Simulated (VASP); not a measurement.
# Rb2Pd (I4/mmm) in VASP: a series of runs

Runs on Rb2Pd. Level: PBEsol. Tasks: single point.

Program: VASP 6.6.1. These are calculated values, not measurements. Logs are shortened: lines on timing, memory, paths and dates and some standing lists are left out, and cuts for length are marked.

## 1. The cell of the first run

The structure is tetragonal, space group I4/mmm (No. 139). Conventional cell: a = 6.200 Å, b = 6.200 Å, c = 6.377 Å, α = 90.00°, β = 90.00°, γ = 90.00°. Rb (site symmetry -4m2) has 2 Rb at 3.19 Å and 4 Pd at 3.49 Å within 4.2 Å. Within 4.6 Å of Pd (site symmetry 4/mmm) lie 8 Rb at 3.49 Å.

## 2. Single point, PBEsol

File INCAR:

```
SYSTEM = Rb2Pd
ALGO = Normal
EDIFF = 1E-6
ENCUT = 520
GGA = PS
ISIF = 2
ISMEAR = 0
LASPH = .TRUE.
LCHARG = .TRUE.
LELF = .TRUE.
LREAL = .FALSE.
LVHAR = .TRUE.
LWAVE = .FALSE.
NBANDS = 21
NELM = 80
PREC = Accurate
SIGMA = 0.05
```

File KPOINTS:

```
k-points
0
G
  6 6 6
  0 0 0
```

File POSCAR:

```
Rb2Pd
1.0
    0.0000000000      4.3843579179      4.3843579179
    3.1886239403      0.0000000000      4.3843579179
    3.1886239403      4.3843579179      0.0000000000
Rb Pd
2 1
Direct
    0.2500000000      0.2500000000      0.2500000000
    0.7500000000      0.7500000000      0.7500000000
    0.0000000000      0.0000000000      0.0000000000
```

Potentials or basis: VASP PAW PBE potentials, release 64 (Rb_sv, Pd).

The run is started by

```bash
> cat potpaw_PBE.64/Rb_sv/POTCAR potpaw_PBE.64/Pd/POTCAR > POTCAR
> mpirun -np 1 vasp_std > vasp.out
```

OUTCAR:

```text
SYSTEM = Rb2Pd
   EDIFF = 1E-6
   ENCUT = 520
   GGA = PS
   ISIF = 2
   ISMEAR = 0
   LASPH = .TRUE.
   LREAL = .FALSE.
   NELM = 80
   PREC = Accurate

 ion  position               nearest neighbor table
   1  0.250  0.250  0.250-   2 3.19   2 3.19   3 3.49   3 3.49   3 3.49   3 3.49   2 4.38   2 4.38
                             2 4.38   2 4.38
   2  0.750  0.750  0.750-   1 3.19   1 3.19   3 3.49   3 3.49   3 3.49   3 3.49   1 4.38   1 4.38
                             1 4.38   1 4.38
   3  0.000  0.000  0.000-   2 3.49   2 3.49   1 3.49   1 3.49   1 3.49   2 3.49   2 3.49   1 3.49

  LATTYP: Found a body centered tetragonal cell.
 ALAT       =     6.2004184298
 C/A-ratio  =     1.0285189545

  Lattice vectors:

 A1 = (  -3.1886239403,   0.0000000000,  -4.3843579179)
 A2 = (  -3.1886239403,   0.0000000000,   4.3843579179)
 A3 = (   3.1886239403,   4.3843579179,   0.0000000000)

Analysis of symmetry for initial positions (statically):
=====================================================================
 Subroutine PRICEL returns:
 Original cell was already a primitive cell.

 Routine SETGRP: Setting up the symmetry group for a
 body centered tetragonal supercell.

 Subroutine GETGRP returns: Found 16 space group operations
 (whereof 16 operations were pure point group operations)
 out of a pool of 16 trial point group operations.

The static configuration has the point symmetry D_4h.

Analysis of symmetry for dynamics (positions and initial velocities):
=====================================================================
 Subroutine PRICEL returns:
 Original cell was already a primitive cell.

 Routine SETGRP: Setting up the symmetry group for a
 body centered tetragonal supercell.

 Subroutine GETGRP returns: Found 16 space group operations
 (whereof 16 operations were pure point group operations)
 out of a pool of 16 trial point group operations.

The dynamic configuration has the point symmetry D_4h.

 Subroutine INISYM returns: Found 16 space group operations
 (whereof 16 operations are pure point group operations),
 and found     1 'primitive' translations

----------------------------------------------------------------------------------------

                                     Primitive cell

  volume of cell :     122.5872

  direct lattice vectors                    reciprocal lattice vectors
     0.000000000  4.384357918  4.384357918    -0.156807453  0.114041784  0.114041784
     3.188623940  0.000000000  4.384357918     0.156807453 -0.114041784  0.114041784
     3.188623940  4.384357918  0.000000000     0.156807453  0.114041784 -0.114041784

  length of vectors
     6.200418430  5.421246811  5.421246811     0.224943625  0.224943625  0.224943625

  position of ions in fractional coordinates (direct lattice)
     0.250000000  0.250000000  0.250000000
     0.750000000  0.750000000  0.750000000
     0.000000000  0.000000000  0.000000000

  ion indices of the primitive-cell ions
   primitive index   ion index
                 1           1
                 2           2
                 3           3

----------------------------------------------------------------------------------------

 KPOINTS: k-points

Automatic generation of k-mesh.
 Grid dimensions read from file:
 generate k-points for:    6    6    6

 Generating k-lattice:

  Cartesian coordinates                     Fractional coordinates (reciprocal lattice)
    -0.026134576  0.019006964  0.019006964     0.166666667  0.000000000  0.000000000
     0.026134576 -0.019006964  0.019006964     0.000000000  0.166666667  0.000000000
     0.026134576  0.019006964 -0.019006964     0.000000000  0.000000000  0.166666667

  Length of vectors
     0.037490604  0.037490604  0.037490604

  Shift w.r.t. Gamma in fractional coordinates (k-lattice)
     0.000000000  0.000000000  0.000000000

 Subroutine IBZKPT returns following result:
 ===========================================

 Found     30 irreducible k-points:

 Following reciprocal coordinates:
            Coordinates               Weight
  0.000000  0.000000  0.000000      1.000000
  0.166667  0.000000  0.000000      8.000000
  0.333333  0.000000  0.000000      8.000000
  0.500000  0.000000  0.000000      4.000000
  0.166667  0.166667  0.000000      4.000000
  0.333333  0.166667  0.000000     16.000000
[... 16 lines left out ...]
 -0.333333  0.500000  0.166667      4.000000
  0.333333 -0.333333  0.166667      8.000000
 [... further k-points ...]
   k-points           NKPTS =     30   k-points in BZ     NKDIM =     30   number of bands    NBANDS=     21
   number of dos      NEDOS =    301   number of ions     NIONS =      3
   total plane-waves  NPLWV =  76800
   dimension x,y,z NGX =    48 NGY =   40 NGZ =   40
   dimension x,y,z NGXF=    96 NGYF=   80 NGZF=   80
   ions per type =               2   1
   NGX,Y,Z   is equivalent  to a cutoff of  12.87, 12.27, 12.27 a.u.
   NGXF,Y,Z  is equivalent  to a cutoff of  25.74, 24.53, 24.53 a.u.
 SYSTEM =  Rb2Pd
   PREC   = accura    normal or accurate (medium, high low for compatibility)
   ISTART =      0    job   : 0-new  1-cont  2-samecut
   ICHARG =      2    charge: 1-file 2-atom 10-const
   ISPIN  =      1    spin polarized calculation?
   LNONCOLLINEAR =      F non collinear calculations
   LSORBIT =      F    spin-orbit coupling
   LASPH  =      T    aspherical Exc in radial PAW
   ENCUT  =  520.0 eV  38.22 Ry    6.18 a.u.  11.53 10.08 10.08*2*pi/ulx,y,z
   NELM   =     80;   NELMIN=  2; NELMDL= -5     # of ELM steps
   EDIFF  = 0.1E-05   stopping-criterion for ELM
   LREAL  =      F    real-space projection
   EDIFFG = 0.1E-04   stopping-criterion for IOM
   NSW    =      0    number of steps for IOM
   IBRION =     -1    ionic relax: 0-MD 1-quasi-New 2-CG
   NFREE  =      0    steps in history (QN), initial steepest desc. (CG)
   ISIF   =      2    stress and relaxation
   ISYM   =      2    0-nonsym 1-usesym 2-fastsym
   POTIM  = 0.5000    time-step for ionic-motion
   TEBEG  =    0.0;   TEEND  =   0.0 temperature during run
   PSTRESS=    0.0 pullay stress
   NELECT =      28.0000    total number of electrons
   NUPDOWN=      -1.0000    fix difference up-down
   EMIN   =  10.00;   EMAX   =-10.00  energy-range for DOS
   EFERMI =   0.00;   METHOD = LEGACY
   ISMEAR =     0;   SIGMA  =   0.05  broadening in eV -4-tet -1-fermi 0-gaus
   EFERMI_NEDOS =   21; number of points for ismear=-14 and -15
   IALGO  =     38    algorithm
   IMIX   =      4    mixing-type and parameters
     AMIX     =   0.40;   BMIX     =  1.00
     AMIX_MAG =   1.60;   BMIX_MAG =  1.00
  volume/ion in A,a.u.               =      40.86       275.75
  Fermi-wavevector in a.u.,A,eV,Ry     =   1.000720  1.891086 13.625415  1.001440
  Thomas-Fermi vector in A             =   2.133095
   LORBIT       =      0    0 simple, 1 ext, 2 COOP (PROOUT), +10 PAW based schemes
   GGA     = PS    functional components
   LHFCALC =     F    Hartree Fock is set to
   AEXX    =    0.0000 exact exchange contribution
   IVDW    =     0    specifies the selected vdW correction
   LEPSILON=     F    determine dielectric tensor
   LRPA    =     F    only Hartree local field effects (RPA)
 non-spin polarized calculation
 Gauss-broadening in eV      SIGMA  =   0.05
  energy-cutoff  :      520.00
  volume of cell :      122.59
 maximum number of plane-waves:      3344
 NGX is ok and might be reduce to    48
   NGX = 23   NGY = 21   NGZ = 21

 number of electron      28.0000001 magnetization

 Free energy of the ion-electron system (eV)
  ---------------------------------------------------
  ext. energy  EPLUGINS =         0.00000000
  ---------------------------------------------------
  free energy    TOTEN  =        -6.90051479 eV

  energy without entropy =       -6.90051479  energy(sigma->0) =       -6.90051479

 E-fermi :   1.3216     XC(G=0):  -7.7027

 val. band max:        1.0269554489   @ k =   0.5000  -0.3333   0.1667
 cond. band min:       1.5763895622   @ k =   0.5000   0.5000   0.0000
 fundamental gap:      0.5494341133
 Fermi energy:         1.3216300376

 k-point     1 :       0.0000    0.0000    0.0000
  band No.  band energies     occupation
      1     -26.7337      2.00000
      2     -26.4302      2.00000
      3     -11.9173      2.00000
      4     -10.6950      2.00000
      5     -10.6950      2.00000
      6     -10.5375      2.00000
[... 13 lines left out ...]
     20       6.4590      0.00000
     21       7.8216      0.00000

 k-point     2 :       0.1667    0.0000    0.0000
  band No.  band energies     occupation
      1     -26.7140      2.00000
      2     -26.4512      2.00000
      3     -11.8014      2.00000
      4     -10.6935      2.00000
      5     -10.6889      2.00000
      6     -10.5527      2.00000
[... 13 lines left out ...]
     20       6.8571      0.00000
     21       7.3428      0.00000

 k-point     3 :       0.3333    0.0000    0.0000
  band No.  band energies     occupation
      1     -26.6597      2.00000
      2     -26.5081      2.00000
      3     -11.4736      2.00000
      4     -10.6814      2.00000
      5     -10.6688      2.00000
      6     -10.5927      2.00000
[... 13 lines left out ...]
     20       6.2794      0.00000
     21       6.9325      0.00000

 k-point     4 :       0.5000    0.0000    0.0000
  band No.  band energies     occupation
      1     -26.5847      2.00000
      2     -26.5845      2.00000
      3     -10.9962      2.00000
      4     -10.9913      2.00000
      5     -10.6529      2.00000
      6     -10.6360      2.00000
[... 13 lines left out ...]
     20       6.3690      0.00000
     21       7.1585      0.00000

 k-point     5 :       0.1667    0.1667    0.0000
  band No.  band energies     occupation
      1     -26.7312      2.00000
      2     -26.4322      2.00000
      3     -11.9234      2.00000
      4     -10.7593      2.00000
      5     -10.6915      2.00000
      6     -10.5416      2.00000
[... 13 lines left out ...]
     20       6.7683      0.00000
     21       7.0766      0.00000
[... 382 lines left out ...]
     20       6.0960      0.00000
     21       6.1201      0.00000

 k-point    22 :       0.3333    0.5000    0.1667
  band No.  band energies     occupation
      1     -26.6573      2.00000
      2     -26.5102      2.00000
      3     -11.4782      2.00000
      4     -10.7958      2.00000
      5     -10.6494      2.00000
      6     -10.6090      2.00000
[... 13 lines left out ...]
     20       6.3373      0.00000
     21       6.6929      0.00000

 k-point    23 :      -0.3333    0.5000    0.1667
  band No.  band energies     occupation
      1     -26.7213      2.00000
      2     -26.4403      2.00000
      3     -11.9512      2.00000
      4     -10.9309      2.00000
      5     -10.7358      2.00000
      6     -10.5121      2.00000
[... 13 lines left out ...]
     20       5.9498      0.00000
     21       6.3000      0.00000

 k-point    24 :       0.3333   -0.3333    0.1667
  band No.  band energies     occupation
      1     -26.5845      2.00000
      2     -26.5845      2.00000
      3     -10.9922      2.00000
      4     -10.9908      2.00000
      5     -10.7500      2.00000
      6     -10.7279      2.00000
[... 13 lines left out ...]
     20       6.8810      0.00000
     21       7.1233      0.00000

 [... further k-points ...]
[... 5 lines left out ...]
  --------------------------------------------------------------------------------------
  -------------------------------------------------------------------------------------
  Total        3.5643588     -1.3941427     -1.3941427      0.0000000      0.0000000     -0.0000000
  in kB       46.5850643    -18.2210125    -18.2210125      0.0000000      0.0000000     -0.0000000
  external PRESSURE =       3.3810131 kB  Pullay stress =       0.0000000 kB

 VOLUME and BASIS-vectors are now :
 -----------------------------------------------------------------------------
  energy-cutoff  :      520.00
  volume of cell :      122.59
      direct lattice vectors                 reciprocal lattice vectors
     0.000000000  4.384357918  4.384357918    -0.156807453  0.114041784  0.114041784
     3.188623940  0.000000000  4.384357918     0.156807453 -0.114041784  0.114041784
     3.188623940  4.384357918  0.000000000     0.156807453  0.114041784 -0.114041784

 POSITION                                       TOTAL-FORCE (eV/Angst)
 -----------------------------------------------------------------------------------
      1.59431      2.19218      2.19218        -0.000000     -0.000000     -0.000000
      4.78294      6.57654      6.57654         0.000000      0.000000      0.000000
      0.00000      0.00000      0.00000         0.000000     -0.000000      0.000000
 -----------------------------------------------------------------------------------
    total drift:                               -0.000000     -0.000000      0.000000

  FREE ENERGIE OF THE ION-ELECTRON SYSTEM (eV)
  ---------------------------------------------------
  free  energy   TOTEN  =        -6.9005147870 eV

  energy  without entropy=       -6.9005147870  energy(sigma->0) =       -6.90051479
```

Run time: 50 s. Hardware: 1 thread of Intel Xeon 6975P-C (Granite Rapids), shared host; peak memory 0.3 GiB.

What came out:

| Property | Result |
| --- | --- |
| Free energy | -6.9005 eV |
| Pressure | 0.3 GPa |
| Band gap on the k mesh | 0.55 eV (least direct gap 0.65 eV) |

Stress tensor (GPa, compression positive):
```
 4.66  0.00  0.00
 0.00 -1.82  0.00
 0.00  0.00 -1.82
```

Levels at points of the mesh, in eV from the valence-band top:
| k point | band 11 | band 12 | band 13 | band 14 | band 15 | band 16 | band 17 | band 18 |
| --- | --- | --- | --- | --- | --- | --- | --- | --- |
| (0.00, 0.00, 0.00) | -0.75 | -0.65 | -0.62 | -0.62 | 2.10 | 2.10 | 3.31 | 3.73 |
| (0.50, 0.00, 0.00) | -0.77 | -0.65 | -0.61 | -0.28 | 0.87 | 2.76 | 3.62 | 4.07 |
| (0.50, 0.50, 0.00) | -0.79 | -0.68 | -0.67 | -0.10 | 0.55 | 2.47 | 3.90 | 3.96 |
| (0.00, 0.50, 0.50) | -0.69 | -0.58 | -0.58 | -0.13 | 1.80 | 2.94 | 2.94 | 3.37 |

Caveat: the cell differs from its parent crystal (strain +e along x and -e along y -0.1500, strain +e along z and -e/2 along x and y +0.1000); the stress differs along the axes, from -2 to 5 GPa; the PAW data sets were made with another functional, which shifts forces and pressure a little. A k mesh can miss the band edges.

[end of part 1 of 2]

The gap in the log of VASP goes by the Fermi energy; the results here count the filled bands.